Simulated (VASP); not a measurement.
Input of a VASP 6.6.1 run:

run.py

```python
from ase.calculators.vasp import Vasp
from ase.dft.bandgap import bandgap
from ase.io import read

atoms = read('ErO2.cif')
atoms.set_initial_magnetic_moments([3.0, 3.0, 0.0, 0.0, 0.0, 0.0])
calc = Vasp(
    directory='calc',
    xc='pbesol',
    pp='PBE',
    setups={'base': 'minimal', 'Er': '_3'},
    prec='Accurate',
    encut=600,
    ediff=1e-06,
    ismear=0,
    sigma=0.02,
    lreal=False,
    lasph=True,
    nelm=120,
    algo='Normal',
    isif=2,
    lwave=False,
    lcharg=True,
    ispin=2,
    lorbit=11,
    lmaxmix=6,
    lelf=True,
    lvhar=True,
    kpts=[7, 7, 5],
    gamma=True,
)
atoms.calc = calc

print('energy (eV):', atoms.get_potential_energy())
print('free energy (eV):', atoms.get_potential_energy(force_consistent=True))
print('forces (eV/A):')
print(atoms.get_forces())
print('stress (eV/A^3, Voigt):', atoms.get_stress())
print('Fermi level (eV):', calc.get_fermi_level())
print('moment (muB):', atoms.get_magnetic_moment())
print('site moments (muB):', atoms.get_magnetic_moments())
gap, top, bottom = bandgap(calc)
print('band gap (eV):', gap, 'from (spin, k, band)', top, 'to', bottom)
```

The input ErO2.cif:

```cif
data_ErO2
_cell_length_a 4.15721800
_cell_length_b 3.60772700
_cell_length_c 6.10632904
_cell_angle_alpha 90.00000000
_cell_angle_beta 107.32842531
_cell_angle_gamma 90.00000000
_space_group_name_H-M_alt 'P1'
_space_group_name_Hall 'P 1'
_space_group_IT_number 1
loop_
_space_group_symop_operation_xyz
'x,y,z'
loop_
_atom_site_label
_atom_site_type_symbol
_atom_site_symmetry_multiplicity
_atom_site_Wyckoff_symbol
_atom_site_fract_x
_atom_site_fract_y
_atom_site_fract_z
_atom_site_occupancy
Er1 Er 1 a 0.1710880000 0.2500000000 0.8142060000 1
Er2 Er 1 a 0.8289120000 0.7500000000 0.1857940000 1
O1 O 1 a 0.7331260000 0.2500000000 0.9523950000 1
O2 O 1 a 0.2668740000 0.7500000000 0.0476050000 1
O3 O 1 a 0.8174880000 0.2500000000 0.4468730000 1
O4 O 1 a 0.1825120000 0.7500000000 0.5531270000 1
```

Potentials or basis: VASP PAW PBE potentials, release 64 (Er_3, O), 4f in core.

The run is started by

```console
$ python run.py
```

(1) Estimate the band gap on the k mesh.

(2) Estimate the net moment.

(3) Predict the site moments.

Results:

(1) none (metal or under the smearing width).

(2) 1.99 μB per cell.

(3) Er -0.01; O +0.05, +0.79 μB.

Caveat: the magnetic or orbital state may not be the lowest; the PAW data sets were made with another functional, which shifts forces and pressure a little; spin-orbit coupling is left out, which moves the levels of the heavy elements; the 4f electrons are frozen in the core as for a trivalent ion, so they carry no moment and show no levels.

Cost: the PBEsol single point behind this (6 atoms in its input) took 12 min of wall time on one MPI rank of Intel Xeon Platinum 8259CL (Skylake/Cascade Lake). The host was shared, so the time is rough.
